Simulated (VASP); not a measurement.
# YbSn (P4/mmm) in VASP: further runs

The runs below take YbSn through single point, relaxation of cell and atoms, with PBEsol.

All numbers are computed with VASP 6.6.1; they aren't measurements. Logs are shortened: lines on timing, memory, paths and dates and some standing lists are left out, and cuts for length are marked.

## 1. The cell of the first run

It takes space group P4/mmm (No. 123, tetragonal). The conventional cell has a = 3.410 Å, b = 3.410 Å, c = 4.382 Å, α = 90.00°, β = 90.00°, γ = 90.00°. Yb (site symmetry 4/mmm) has 8 Sn at 3.26 Å and 6 Yb at 3.41 to 4.38 Å within 4.4 Å. Within 4.4 Å of Sn (site symmetry 4/mmm) lie 8 Yb at 3.26 Å and 6 Sn at 3.41 to 4.38 Å.

## 2. Single point, PBEsol

Contents of INCAR:

```
SYSTEM = YbSn
  PREC = Accurate
  ENCUT = 520
  EDIFF = 1E-6
  ISMEAR = -1
  SIGMA = 0.1
  LREAL = .FALSE.
  LASPH = .TRUE.
  NELM = 100
  ALGO = Normal
  ISIF = 2
  LWAVE = .FALSE.
  LCHARG = .FALSE.
  GGA = PS
  NBANDS = 26
```

Contents of KPOINTS:

```
Automatic mesh
0
G
  9 9 7
  0 0 0
```

Contents of POSCAR:

```
YbSn
1.0
    3.4104034624      0.0000000000      0.0000000000
    0.0000000000      3.4104034624      0.0000000000
    0.0000000000      0.0000000000      4.3816754296
Yb Sn
1 1
Direct
    0.5000000000      0.5000000000      0.5000000000
    0.0000000000      0.0000000000      0.0000000000
```

Potentials or basis: VASP PAW PBE potentials, release 64 (Yb, Sn_d).

Run with:

```
$ cat potpaw_PBE.64/Yb/POTCAR potpaw_PBE.64/Sn_d/POTCAR > POTCAR
$ mpirun -np 1 vasp_std > vasp.out
```

OUTCAR:

```text
SYSTEM = YbSn
   PREC = Accurate
   ENCUT = 520
   EDIFF = 1E-6
   ISMEAR = -1
   LREAL = .FALSE.
   LASPH = .TRUE.
   NELM = 100
   ISIF = 2
   GGA = PS

 ion  position               nearest neighbor table
   1  0.500  0.500  0.500-   2 3.26   2 3.26   2 3.26   2 3.26   2 3.26   2 3.26   2 3.26   2 3.26

   2  0.000  0.000  0.000-   1 3.26   1 3.26   1 3.26   1 3.26   1 3.26   1 3.26   1 3.26   1 3.26

  LATTYP: Found a simple tetragonal cell.
 ALAT       =     3.4104034624
 C/A-ratio  =     1.2847967925

  Lattice vectors:

 A1 = (   3.4104034624,   0.0000000000,   0.0000000000)
 A2 = (   0.0000000000,   3.4104034624,   0.0000000000)
 A3 = (   0.0000000000,   0.0000000000,   4.3816754296)

Analysis of symmetry for initial positions (statically):
=====================================================================
 Subroutine PRICEL returns:
 Original cell was already a primitive cell.

 Routine SETGRP: Setting up the symmetry group for a
 simple tetragonal supercell.

 Subroutine GETGRP returns: Found 16 space group operations
 (whereof 16 operations were pure point group operations)
 out of a pool of 16 trial point group operations.

The static configuration has the point symmetry D_4h.

Analysis of symmetry for dynamics (positions and initial velocities):
=====================================================================
 Subroutine PRICEL returns:
 Original cell was already a primitive cell.

 Routine SETGRP: Setting up the symmetry group for a
 simple tetragonal supercell.

 Subroutine GETGRP returns: Found 16 space group operations
 (whereof 16 operations were pure point group operations)
 out of a pool of 16 trial point group operations.

The dynamic configuration has the point symmetry D_4h.

 Subroutine INISYM returns: Found 16 space group operations
 (whereof 16 operations are pure point group operations),
 and found     1 'primitive' translations

----------------------------------------------------------------------------------------

                                     Primitive cell

  volume of cell :      50.9626

  direct lattice vectors                    reciprocal lattice vectors
     3.410403462  0.000000000  0.000000000     0.293220439  0.000000000  0.000000000
     0.000000000  3.410403462  0.000000000     0.000000000  0.293220439  0.000000000
     0.000000000  0.000000000  4.381675430     0.000000000  0.000000000  0.228223203

  length of vectors
     3.410403462  3.410403462  4.381675430     0.293220439  0.293220439  0.228223203

  position of ions in fractional coordinates (direct lattice)
     0.500000000  0.500000000  0.500000000
     0.000000000  0.000000000  0.000000000

  ion indices of the primitive-cell ions
   primitive index   ion index
                 1           1
                 2           2

----------------------------------------------------------------------------------------

 KPOINTS: Automatic mesh

Automatic generation of k-mesh.
 Grid dimensions read from file:
 generate k-points for:    9    9    7

 Generating k-lattice:

  Cartesian coordinates                     Fractional coordinates (reciprocal lattice)
     0.032580049  0.000000000  0.000000000     0.111111111  0.000000000  0.000000000
     0.000000000  0.032580049  0.000000000     0.000000000  0.111111111  0.000000000
     0.000000000  0.000000000  0.032603315     0.000000000  0.000000000  0.142857143

  Length of vectors
     0.032580049  0.032580049  0.032603315

  Shift w.r.t. Gamma in fractional coordinates (k-lattice)
     0.000000000  0.000000000  0.000000000

 Subroutine IBZKPT returns following result:
 ===========================================

 Found     60 irreducible k-points:

 Following reciprocal coordinates:
            Coordinates               Weight
  0.000000  0.000000  0.000000      1.000000
  0.111111  0.000000  0.000000      4.000000
  0.222222  0.000000  0.000000      4.000000
  0.333333  0.000000  0.000000      4.000000
  0.444444  0.000000  0.000000      4.000000
  0.111111  0.111111  0.000000      4.000000
[... 16 lines left out ...]
  0.333333  0.111111  0.142857     16.000000
  0.444444  0.111111  0.142857     16.000000
 [... further k-points ...]
   k-points           NKPTS =     60   k-points in BZ     NKDIM =     60   number of bands    NBANDS=     26
   number of dos      NEDOS =    301   number of ions     NIONS =      2
   total plane-waves  NPLWV =  28224
   dimension x,y,z NGX =    28 NGY =   28 NGZ =   36
   dimension x,y,z NGXF=    56 NGYF=   56 NGZF=   72
   ions per type =               1   1
   NGX,Y,Z   is equivalent  to a cutoff of  13.65, 13.65, 13.66 a.u.
   NGXF,Y,Z  is equivalent  to a cutoff of  27.30, 27.30, 27.32 a.u.
 SYSTEM =  YbSn
   PREC   = accura    normal or accurate (medium, high low for compatibility)
   ISTART =      0    job   : 0-new  1-cont  2-samecut
   ICHARG =      2    charge: 1-file 2-atom 10-const
   ISPIN  =      1    spin polarized calculation?
   LNONCOLLINEAR =      F non collinear calculations
   LSORBIT =      F    spin-orbit coupling
   LASPH  =      T    aspherical Exc in radial PAW
   ENCUT  =  520.0 eV  38.22 Ry    6.18 a.u.   6.34  6.34  8.15*2*pi/ulx,y,z
   NELM   =    100;   NELMIN=  2; NELMDL= -5     # of ELM steps
   EDIFF  = 0.1E-05   stopping-criterion for ELM
   LREAL  =      F    real-space projection
   EDIFFG = 0.1E-04   stopping-criterion for IOM
   NSW    =      0    number of steps for IOM
   IBRION =     -1    ionic relax: 0-MD 1-quasi-New 2-CG
   NFREE  =      0    steps in history (QN), initial steepest desc. (CG)
   ISIF   =      2    stress and relaxation
   ISYM   =      2    0-nonsym 1-usesym 2-fastsym
   POTIM  = 0.5000    time-step for ionic-motion
   TEBEG  =    0.0;   TEEND  =   0.0 temperature during run
   PSTRESS=    0.0 pullay stress
   NELECT =      38.0000    total number of electrons
   NUPDOWN=      -1.0000    fix difference up-down
   EMIN   =  10.00;   EMAX   =-10.00  energy-range for DOS
   EFERMI =   0.00;   METHOD = LEGACY
   ISMEAR =    -1;   SIGMA  =   0.10  broadening in eV -4-tet -1-fermi 0-gaus
   EFERMI_NEDOS =   21; number of points for ismear=-14 and -15
   IALGO  =     38    algorithm
   IMIX   =      4    mixing-type and parameters
     AMIX     =   0.40;   BMIX     =  1.00
     AMIX_MAG =   1.60;   BMIX_MAG =  1.00
  volume/ion in A,a.u.               =      25.48       171.96
  Fermi-wavevector in a.u.,A,eV,Ry     =   1.484518  2.805332 29.984432  2.203794
  Thomas-Fermi vector in A             =   2.598045
   LORBIT       =      0    0 simple, 1 ext, 2 COOP (PROOUT), +10 PAW based schemes
   GGA     = PS    functional components
   LHFCALC =     F    Hartree Fock is set to
   AEXX    =    0.0000 exact exchange contribution
   IVDW    =     0    specifies the selected vdW correction
   LEPSILON=     F    determine dielectric tensor
   LRPA    =     F    only Hartree local field effects (RPA)
 non-spin polarized calculation
  energy-cutoff  :      520.00
  volume of cell :       50.96
 maximum number of plane-waves:      1393
 NGX is ok and might be reduce to    28
   NGX = 13   NGY = 13   NGZ = 17

 number of electron      37.9999987 magnetization

 Free energy of the ion-electron system (eV)
  ---------------------------------------------------
  ext. energy  EPLUGINS =         0.00000000
  ---------------------------------------------------
  free energy    TOTEN  =        -9.60552211 eV

  energy without entropy =       -9.52080323  energy(sigma->0) =       -9.56316267

 E-fermi :   5.6602     XC(G=0): -11.0017

 val. band max:        5.6364587798   @ k =   0.0000   0.0000   0.0000
 cond. band min:       5.6925488578   @ k =   0.2222   0.0000   0.0000
 fundamental gap:      0.0560900779
 Fermi energy:         5.6601530786

 k-point     1 :       0.0000    0.0000    0.0000
  band No.  band energies     occupation
      1     -46.0245      2.00000
      2     -18.3509      2.00000
      3     -18.1857      2.00000
      4     -18.1857      2.00000
      5     -15.4250      2.00000
      6     -15.2955      2.00000
[... 18 lines left out ...]
     25      10.9820      0.00000
     26      12.1505      0.00000

 k-point     2 :       0.1111    0.0000    0.0000
  band No.  band energies     occupation
      1     -46.0224      2.00000
      2     -18.3470      2.00000
      3     -18.2378      2.00000
      4     -18.1819      2.00000
      5     -15.4133      2.00000
      6     -15.2994      2.00000
[... 18 lines left out ...]
     25      11.9788      0.00000
     26      12.1471      0.00000

 k-point     3 :       0.2222    0.0000    0.0000
  band No.  band energies     occupation
      1     -46.0172      2.00000
      2     -18.3668      2.00000
      3     -18.3372      2.00000
      4     -18.1721      2.00000
      5     -15.3875      2.00000
      6     -15.3093      2.00000
[... 18 lines left out ...]
     25      12.3722      0.00000
     26      12.7875      0.00000

 k-point     4 :       0.3333    0.0000    0.0000
  band No.  band energies     occupation
      1     -46.0113      2.00000
      2     -18.5092      2.00000
      3     -18.3261      2.00000
      4     -18.1610      2.00000
      5     -15.3651      2.00000
      6     -15.3205      2.00000
[... 18 lines left out ...]
     25      13.0163      0.00000
     26      13.2172      0.00000

 k-point     5 :       0.4444    0.0000    0.0000
  band No.  band energies     occupation
      1     -46.0075      2.00000
      2     -18.5997      2.00000
      3     -18.3188      2.00000
      4     -18.1537      2.00000
      5     -15.3542      2.00000
      6     -15.3278      2.00000
[... 18 lines left out ...]
     25      13.2814      0.00000
     26      13.8176      0.00000

 k-point     6 :       0.1111    0.1111    0.0000
  band No.  band energies     occupation
      1     -46.0204      2.00000
      2     -18.3427      2.00000
      3     -18.2376      2.00000
      4     -18.2291      2.00000
      5     -15.4009      2.00000
      6     -15.3038      2.00000
[... 427 lines left out ...]
 k-point    21 :       0.1111    0.1111    0.1429
  band No.  band energies     occupation
      1     -46.0203      2.00000
      2     -18.3517      2.00000
      3     -18.2371      2.00000
      4     -18.2302      2.00000
      5     -15.4009      2.00000
      6     -15.3040      2.00000
[... 18 lines left out ...]
     25      11.4643      0.00000
     26      13.9297      0.00000

 k-point    22 :       0.2222    0.1111    0.1429
  band No.  band energies     occupation
      1     -46.0151      2.00000
      2     -18.3613      2.00000
      3     -18.3387      2.00000
      4     -18.2219      2.00000
      5     -15.3732      2.00000
      6     -15.3153      2.00000
[... 18 lines left out ...]
     25      11.6244      0.00000
     26      14.2592      0.00000

 k-point    23 :       0.3333    0.1111    0.1429
  band No.  band energies     occupation
      1     -46.0092      2.00000
      2     -18.5007      2.00000
      3     -18.3252      2.00000
      4     -18.2089      2.00000
      5     -15.3491      2.00000
      6     -15.3282      2.00000
[... 18 lines left out ...]
     25      12.1245      0.00000
     26      13.6005      0.00000

 k-point    24 :       0.4444    0.1111    0.1429
  band No.  band energies     occupation
      1     -46.0054      2.00000
      2     -18.5898      2.00000
      3     -18.3161      2.00000
      4     -18.2003      2.00000
      5     -15.3376      2.00000
      6     -15.3367      2.00000
[... 18 lines left out ...]
     25      12.5244      0.00000
     26      13.5476      0.00000

 [... further k-points ...]

------------------------ aborting loop because EDIFF is reached ----------------------------------------

  FORCE on cell =-STRESS in cart. coord.  units (eV):
  Direction    XX          YY          ZZ          XY          YZ          ZX
  --------------------------------------------------------------------------------------
  -------------------------------------------------------------------------------------
  Total       -0.2421588     -0.2421588     -0.2642808      0.0000000     -0.0000000      0.0000000
  in kB       -7.6130565     -7.6130565     -8.3085338      0.0000000     -0.0000000      0.0000000
  external PRESSURE =      -7.8448822 kB  Pullay stress =       0.0000000 kB

 VOLUME and BASIS-vectors are now :
 -----------------------------------------------------------------------------
  energy-cutoff  :      520.00
  volume of cell :       50.96
      direct lattice vectors                 reciprocal lattice vectors
     3.410403462  0.000000000  0.000000000     0.293220439  0.000000000  0.000000000
     0.000000000  3.410403462  0.000000000     0.000000000  0.293220439  0.000000000
     0.000000000  0.000000000  4.381675430     0.000000000  0.000000000  0.228223203

 POSITION                                       TOTAL-FORCE (eV/Angst)
 -----------------------------------------------------------------------------------
      1.70520      1.70520      2.19084         0.000000      0.000000      0.000000
      0.00000      0.00000      0.00000         0.000000      0.000000      0.000000
 -----------------------------------------------------------------------------------
    total drift:                                0.000000      0.000000      0.000000

  FREE ENERGIE OF THE ION-ELECTRON SYSTEM (eV)
  ---------------------------------------------------
  free  energy   TOTEN  =        -9.6055221086 eV

  energy  without entropy=       -9.5208032281  energy(sigma->0) =       -9.56316267
```

It took 55 s on 1 thread of Intel Xeon 6975P-C (Granite Rapids), shared host; peak memory 0.24 GiB.

Results:

| Property | Result |
| --- | --- |
| Free energy | -9.6055 eV |
| Pressure | -0.8 GPa |
| Band gap on the k mesh | zero (bands 19 and 20 overlap by 1.23 eV) |

Levels at points of the mesh, in eV from the Fermi level:
| k point | band 16 | band 17 | band 18 | band 19 | band 20 | band 21 | band 22 | band 23 |
| --- | --- | --- | --- | --- | --- | --- | --- | --- |
| (0.00, 0.00, 0.00) | -0.53 | -0.53 | -0.52 | -0.02 | 0.59 | 3.62 | 3.62 | 4.92 |

Caveat: the PAW data sets were made with another functional, which shifts forces and pressure a little; spin-orbit coupling is left out, which moves the levels of the heavy elements. Spin polarisation is off, so any magnetic state and its effect on volume and gap are missing.

[end of part 1 of 3]

The gap in the log of VASP goes by the Fermi energy; the results here count the filled bands.